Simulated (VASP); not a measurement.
# KLuS2 (R-3m) in VASP: a series of runs

KLuS2 is run at these levels: LDA; tasks: electric field gradients.

Program: VASP 6.6.1. These are calculated values, not measurements. Logs are shortened: lines on timing, memory, paths and dates and some standing lists are left out, and cuts for length are marked.

### Step 1. The cell of the first run

It takes space group R-3m (No. 166, trigonal). The conventional cell has a = 3.868 Å, b = 3.868 Å, c = 21.425 Å, α = 90.00°, β = 90.00°, γ = 120.00°. Within 4.1 Å of K (site symmetry -3m) lie 6 S at 3.09 Å and 6 K at 3.87 Å. Within 3.5 Å of Lu (site symmetry -3m) lie 6 S at 2.66 Å. Within 3.5 Å of S (site symmetry 3m) lie 3 Lu at 2.66 Å and 3 K at 3.09 Å.

### Step 2. Electric field gradients, LDA (volume scaled by 0.94)

INCAR reads:

```
PREC     = Accurate       # precision mode
ENCUT    = 520            # plane-wave cutoff, eV
EDIFF    = 1E-8           # SCF threshold, eV
ISMEAR   = -1             # smearing method
SIGMA    = 0.01           # smearing width, eV
LREAL    = False          # projectors in reciprocal space
LASPH    = True           # aspherical terms in the spheres
NELM     = 100            # most SCF steps
ALGO     = Normal         # electronic algorithm
ISIF     = 2              # what is computed and relaxed
LWAVE    = False          # write WAVECAR
LCHARG   = False          # write CHGCAR
GGA      = CA             # functional
LEFG     = True         
NBANDS   = 31             # bands
```

KPOINTS reads:

```
regular mesh
0
Gamma
  7 7 7
```

POSCAR reads:

```
KLuS2
1.0
    1.9341939764      1.1167074130      7.1415059960
   -1.9341939764      1.1167074130      7.1415059960
    0.0000000000     -2.2334148258      7.1415059960
K Lu S
1 1 2
Direct
    0.0000000000      0.0000000000      0.0000000000
    0.5000000000      0.5000000000      0.5000000000
    0.2336900000      0.2336900000      0.2336900000
    0.7663100000      0.7663100000      0.7663100000
```

Potentials or basis: VASP PAW PBE potentials, release 64 (K_sv, Lu, S).

Command:

```bash
$ cat potpaw_PBE.64/K_sv/POTCAR potpaw_PBE.64/Lu/POTCAR potpaw_PBE.64/S/POTCAR > POTCAR
$ mpirun -np 1 vasp_std > vasp.out
```

OUTCAR:

```text
PREC = Accurate
   ENCUT = 520
   EDIFF = 1E-8
   ISMEAR = -1
   LREAL = False
   LASPH = True
   NELM = 100
   ISIF = 2
   GGA = CA

 ion  position               nearest neighbor table
   1  0.000  0.000  0.000-   4 3.09   3 3.09   4 3.09   4 3.09   3 3.09   3 3.09
   2  0.500  0.500  0.500-   3 2.66   4 2.66   3 2.66   3 2.66   4 2.66   4 2.66
   3  0.234  0.234  0.234-   2 2.66   2 2.66   2 2.66   1 3.09   1 3.09   1 3.09
   4  0.766  0.766  0.766-   2 2.66   2 2.66   2 2.66   1 3.09   1 3.09   1 3.09

  LATTYP: Found a trigonal (rhomboedric) cell.
 ALAT       =     7.4825964528
 COS(alpha) =     0.8663634051

  Lattice vectors:

 A1 = (   1.9341939764,   1.1167074130,   7.1415059960)
 A2 = (  -1.9341939764,   1.1167074130,   7.1415059960)
 A3 = (   0.0000000000,  -2.2334148258,   7.1415059960)

Analysis of symmetry for initial positions (statically):
=====================================================================
 Subroutine PRICEL returns:
 Original cell was already a primitive cell.

 Routine SETGRP: Setting up the symmetry group for a
 trigonal (rhombohedral) supercell.

 Subroutine GETGRP returns: Found 12 space group operations
 (whereof 12 operations were pure point group operations)
 out of a pool of 12 trial point group operations.

The static configuration has the point symmetry D_3d.

Analysis of symmetry for dynamics (positions and initial velocities):
=====================================================================
 Subroutine PRICEL returns:
 Original cell was already a primitive cell.

 Routine SETGRP: Setting up the symmetry group for a
 trigonal (rhombohedral) supercell.

 Subroutine GETGRP returns: Found 12 space group operations
 (whereof 12 operations were pure point group operations)
 out of a pool of 12 trial point group operations.

The dynamic configuration has the point symmetry D_3d.

 Subroutine INISYM returns: Found 12 space group operations
 (whereof 12 operations are pure point group operations),
 and found     1 'primitive' translations

----------------------------------------------------------------------------------------

                                     Primitive cell

  volume of cell :      92.5509

  direct lattice vectors                    reciprocal lattice vectors
     1.934193976  1.116707413  7.141505996     0.258505613  0.149248285  0.046675496
    -1.934193976  1.116707413  7.141505996    -0.258505613  0.149248285  0.046675496
     0.000000000 -2.233414826  7.141505996     0.000000000 -0.298496571  0.046675496

  length of vectors
     7.482596453  7.482596453  7.482596453     0.302123823  0.302123823  0.302123823

  position of ions in fractional coordinates (direct lattice)
     0.000000000  0.000000000  0.000000000
     0.500000000  0.500000000  0.500000000
     0.233690000  0.233690000  0.233690000
     0.766310000  0.766310000  0.766310000

  ion indices of the primitive-cell ions
   primitive index   ion index
                 1           1
                 2           2
                 3           3
                 4           4

----------------------------------------------------------------------------------------

 KPOINTS: regular mesh

Automatic generation of k-mesh.
 Grid dimensions read from file:
 generate k-points for:    7    7    7

 Generating k-lattice:

  Cartesian coordinates                     Fractional coordinates (reciprocal lattice)
     0.036929373  0.021321184  0.006667928     0.142857143 -0.000000000 -0.000000000
    -0.036929373  0.021321184  0.006667928    -0.000000000  0.142857143 -0.000000000
     0.000000000 -0.042642367  0.006667928    -0.000000000 -0.000000000  0.142857143

  Length of vectors
     0.043160546  0.043160546  0.043160546

  Shift w.r.t. Gamma in fractional coordinates (k-lattice)
     0.000000000  0.000000000  0.000000000

 Subroutine IBZKPT returns following result:
 ===========================================

 Found     44 irreducible k-points:

 Following reciprocal coordinates:
            Coordinates               Weight
  0.000000  0.000000  0.000000      1.000000
  0.142857  0.000000 -0.000000      6.000000
  0.285714  0.000000 -0.000000      6.000000
  0.428571 -0.000000 -0.000000      6.000000
  0.142857  0.142857 -0.000000      6.000000
  0.285714  0.142857 -0.000000     12.000000
[... 16 lines left out ...]
  0.285714  0.285714  0.142857      6.000000
  0.428571  0.285714  0.142857     12.000000
 [... further k-points ...]
   k-points           NKPTS =     44   k-points in BZ     NKDIM =     44   number of bands    NBANDS=     31
   number of dos      NEDOS =    301   number of ions     NIONS =      4
   total plane-waves  NPLWV = 175616
   dimension x,y,z NGX =    56 NGY =   56 NGZ =   56
   dimension x,y,z NGXF=   112 NGYF=  112 NGZF=  112
   ions per type =               1   1   2
   NGX,Y,Z   is equivalent  to a cutoff of  12.44, 12.44, 12.44 a.u.
   NGXF,Y,Z  is equivalent  to a cutoff of  24.88, 24.88, 24.88 a.u.
 SYSTEM =  unknown system
   PREC   = accura    normal or accurate (medium, high low for compatibility)
   ISTART =      0    job   : 0-new  1-cont  2-samecut
   ICHARG =      2    charge: 1-file 2-atom 10-const
   ISPIN  =      1    spin polarized calculation?
   LNONCOLLINEAR =      F non collinear calculations
   LSORBIT =      F    spin-orbit coupling
   LASPH  =      T    aspherical Exc in radial PAW
   ENCUT  =  520.0 eV  38.22 Ry    6.18 a.u.  13.91 13.91 13.91*2*pi/ulx,y,z
   NELM   =    100;   NELMIN=  2; NELMDL= -5     # of ELM steps
   EDIFF  = 0.1E-07   stopping-criterion for ELM
   LREAL  =      F    real-space projection
   EDIFFG = 0.1E-06   stopping-criterion for IOM
   NSW    =      0    number of steps for IOM
   IBRION =     -1    ionic relax: 0-MD 1-quasi-New 2-CG
   NFREE  =      0    steps in history (QN), initial steepest desc. (CG)
   ISIF   =      2    stress and relaxation
   ISYM   =      2    0-nonsym 1-usesym 2-fastsym
   POTIM  = 0.5000    time-step for ionic-motion
   TEBEG  =    0.0;   TEEND  =   0.0 temperature during run
   PSTRESS=    0.0 pullay stress
   NELECT =      46.0000    total number of electrons
   NUPDOWN=      -1.0000    fix difference up-down
   EMIN   =  10.00;   EMAX   =-10.00  energy-range for DOS
   EFERMI =   0.00;   METHOD = LEGACY
   ISMEAR =    -1;   SIGMA  =   0.01  broadening in eV -4-tet -1-fermi 0-gaus
   EFERMI_NEDOS =   21; number of points for ismear=-14 and -15
   IALGO  =     38    algorithm
   IMIX   =      4    mixing-type and parameters
     AMIX     =   0.40;   BMIX     =  1.00
     AMIX_MAG =   1.60;   BMIX_MAG =  1.00
  volume/ion in A,a.u.               =      23.14       156.14
  Fermi-wavevector in a.u.,A,eV,Ry     =   1.296783  2.450564 22.880182  1.681646
  Thomas-Fermi vector in A             =   2.428217
   LORBIT       =      0    0 simple, 1 ext, 2 COOP (PROOUT), +10 PAW based schemes
   GGA     = CA    functional components
   LHFCALC =     F    Hartree Fock is set to
   AEXX    =    0.0000 exact exchange contribution
   IVDW    =     0    specifies the selected vdW correction
   LEPSILON=     F    determine dielectric tensor
   LRPA    =     F    only Hartree local field effects (RPA)
 non-spin polarized calculation
  energy-cutoff  :      520.00
  volume of cell :       92.55
 maximum number of plane-waves:      2512
   NGX = 27   NGY = 27   NGZ = 27

 number of electron      46.0000009 magnetization

 Free energy of the ion-electron system (eV)
  ---------------------------------------------------
  ext. energy  EPLUGINS =         0.00000000
  ---------------------------------------------------
  free energy    TOTEN  =       -23.49683239 eV

  energy without entropy =      -23.49683239  energy(sigma->0) =      -23.49683239

 E-fermi :   2.2232     XC(G=0): -10.0327

 val. band max:        1.9659946846   @ k =   0.0000   0.0000   0.0000
 cond. band min:       3.9257486209   @ k =  -0.4286  -0.4286   0.1429
 fundamental gap:      1.9597539362
 Fermi energy:         2.2231542800

 k-point     1 :       0.0000    0.0000    0.0000
  band No.  band energies     occupation
      1     -52.6462      2.00000
      2     -26.7308      2.00000
      3     -23.6110      2.00000
      4     -23.4880      2.00000
      5     -23.4880      2.00000
      6     -10.8204      2.00000
[... 805 lines left out ...]
     30       8.6085      0.00000
     31       9.1484      0.00000

 [... further k-points ...]
[... 5 lines left out ...]
  --------------------------------------------------------------------------------------
  -------------------------------------------------------------------------------------
  Total        0.0648860      0.0648860      0.0149429      0.0000000      0.0000000     -0.0000000
  in kB        1.1232623      1.1232623      0.2586805      0.0000000      0.0000000     -0.0000000
  external PRESSURE =       0.8350684 kB  Pullay stress =       0.0000000 kB

 VOLUME and BASIS-vectors are now :
 -----------------------------------------------------------------------------
  energy-cutoff  :      520.00
  volume of cell :       92.55
      direct lattice vectors                 reciprocal lattice vectors
     1.934193976  1.116707413  7.141505996     0.258505613  0.149248285  0.046675496
    -1.934193976  1.116707413  7.141505996    -0.258505613  0.149248285  0.046675496
     0.000000000 -2.233414826  7.141505996     0.000000000 -0.298496571  0.046675496

 POSITION                                       TOTAL-FORCE (eV/Angst)
 -----------------------------------------------------------------------------------
      0.00000      0.00000      0.00000         0.000000      0.000000     -0.000000
      0.00000      0.00000     10.71226         0.000000      0.000000     -0.000000
      0.00000      0.00000      5.00670         0.000000      0.000000      0.088275
      0.00000      0.00000     16.41782         0.000000     -0.000000     -0.088275
 -----------------------------------------------------------------------------------
    total drift:                               -0.000000     -0.000000      0.000000

  FREE ENERGIE OF THE ION-ELECTRON SYSTEM (eV)
  ---------------------------------------------------
  free  energy   TOTEN  =       -23.4968323946 eV

  energy  without entropy=      -23.4968323946  energy(sigma->0) =      -23.49683239

 Electric field gradients (V/A^2)
---------------------------------------------------------------------
 ion       V_xx      V_yy      V_zz      V_xy      V_xz      V_yz
---------------------------------------------------------------------
   1      10.249    10.249   -20.498     0.000     0.000    -0.000
   2     -12.783   -12.783    25.567    -0.000    -0.000    -0.000
   3       0.538     0.538    -1.076     0.000    -0.000    -0.000
   4       0.538     0.538    -1.076    -0.000     0.000    -0.000
---------------------------------------------------------------------

 Electric field gradients after diagonalization (V/A^2)
 (convention: |V_zz| > |V_xx| > |V_yy|)
----------------------------------------------------------------------
 ion       V_xx      V_yy      V_zz     asymmetry (V_yy - V_xx)/ V_zz
----------------------------------------------------------------------
   1      10.249    10.249   -20.498       0.000
   2     -12.783   -12.783    25.567       0.000
   3       0.538     0.538    -1.076       0.000
   4       0.538     0.538    -1.076       0.000
----------------------------------------------------------------------

           NMR quadrupolar parameters

 Cq : quadrupolar parameter    Cq=e*Q*V_zz/h
 eta: asymmetry parameters     (V_yy - V_xx)/ V_zz
 Q  : nuclear electric quadrupole moment in mb (millibarn)
----------------------------------------------------------------------
 ion       Cq(MHz)       eta       Q (mb)
----------------------------------------------------------------------
   1      -0.050       0.000       1.000
   2       0.062       0.000       1.000
   3      -0.003       0.000       1.000
   4      -0.003       0.000       1.000
----------------------------------------------------------------------
```

Wall time 12 min (1 thread of Intel Xeon Platinum 8488C (Sapphire Rapids), shared host); peak memory 0.41 GiB.

Results:

| Quantity | Value |
| --- | --- |
| Free energy | -23.4968 eV |
| Pressure | 0.1 GPa |
| Largest force | 0.088 eV/Å |
| Band gap on the k mesh | 1.96 eV, indirect (least direct gap 2.83 eV) |

Forces in eV/Å, atoms in the order of the input:
```
K    0.000  0.000  0.000
Lu   0.000  0.000  0.000
S    0.000  0.000  0.088
S    0.000  0.000 -0.088
```

Stress tensor (GPa, compression positive):
```
0.11 0.00 0.00
0.00 0.11 0.00
0.00 0.00 0.03
```

Electric field gradients, principal values (V/Å²):
```
atom    least   middle  greatest (by size)
 1 K   10.249   10.249             -20.498
2 Lu  -12.783  -12.783              25.567
 3 S    0.538    0.538              -1.076
 4 S    0.538    0.538              -1.076
```

Caveat: without QUAD_EFG the Cq values of the log hold for a quadrupole moment of 1 mb, not for the nuclei; the PAW data sets were made with another functional, which shifts forces and pressure a little; spin-orbit coupling is left out, which moves the levels of the heavy elements.

[end of part 1 of 3]
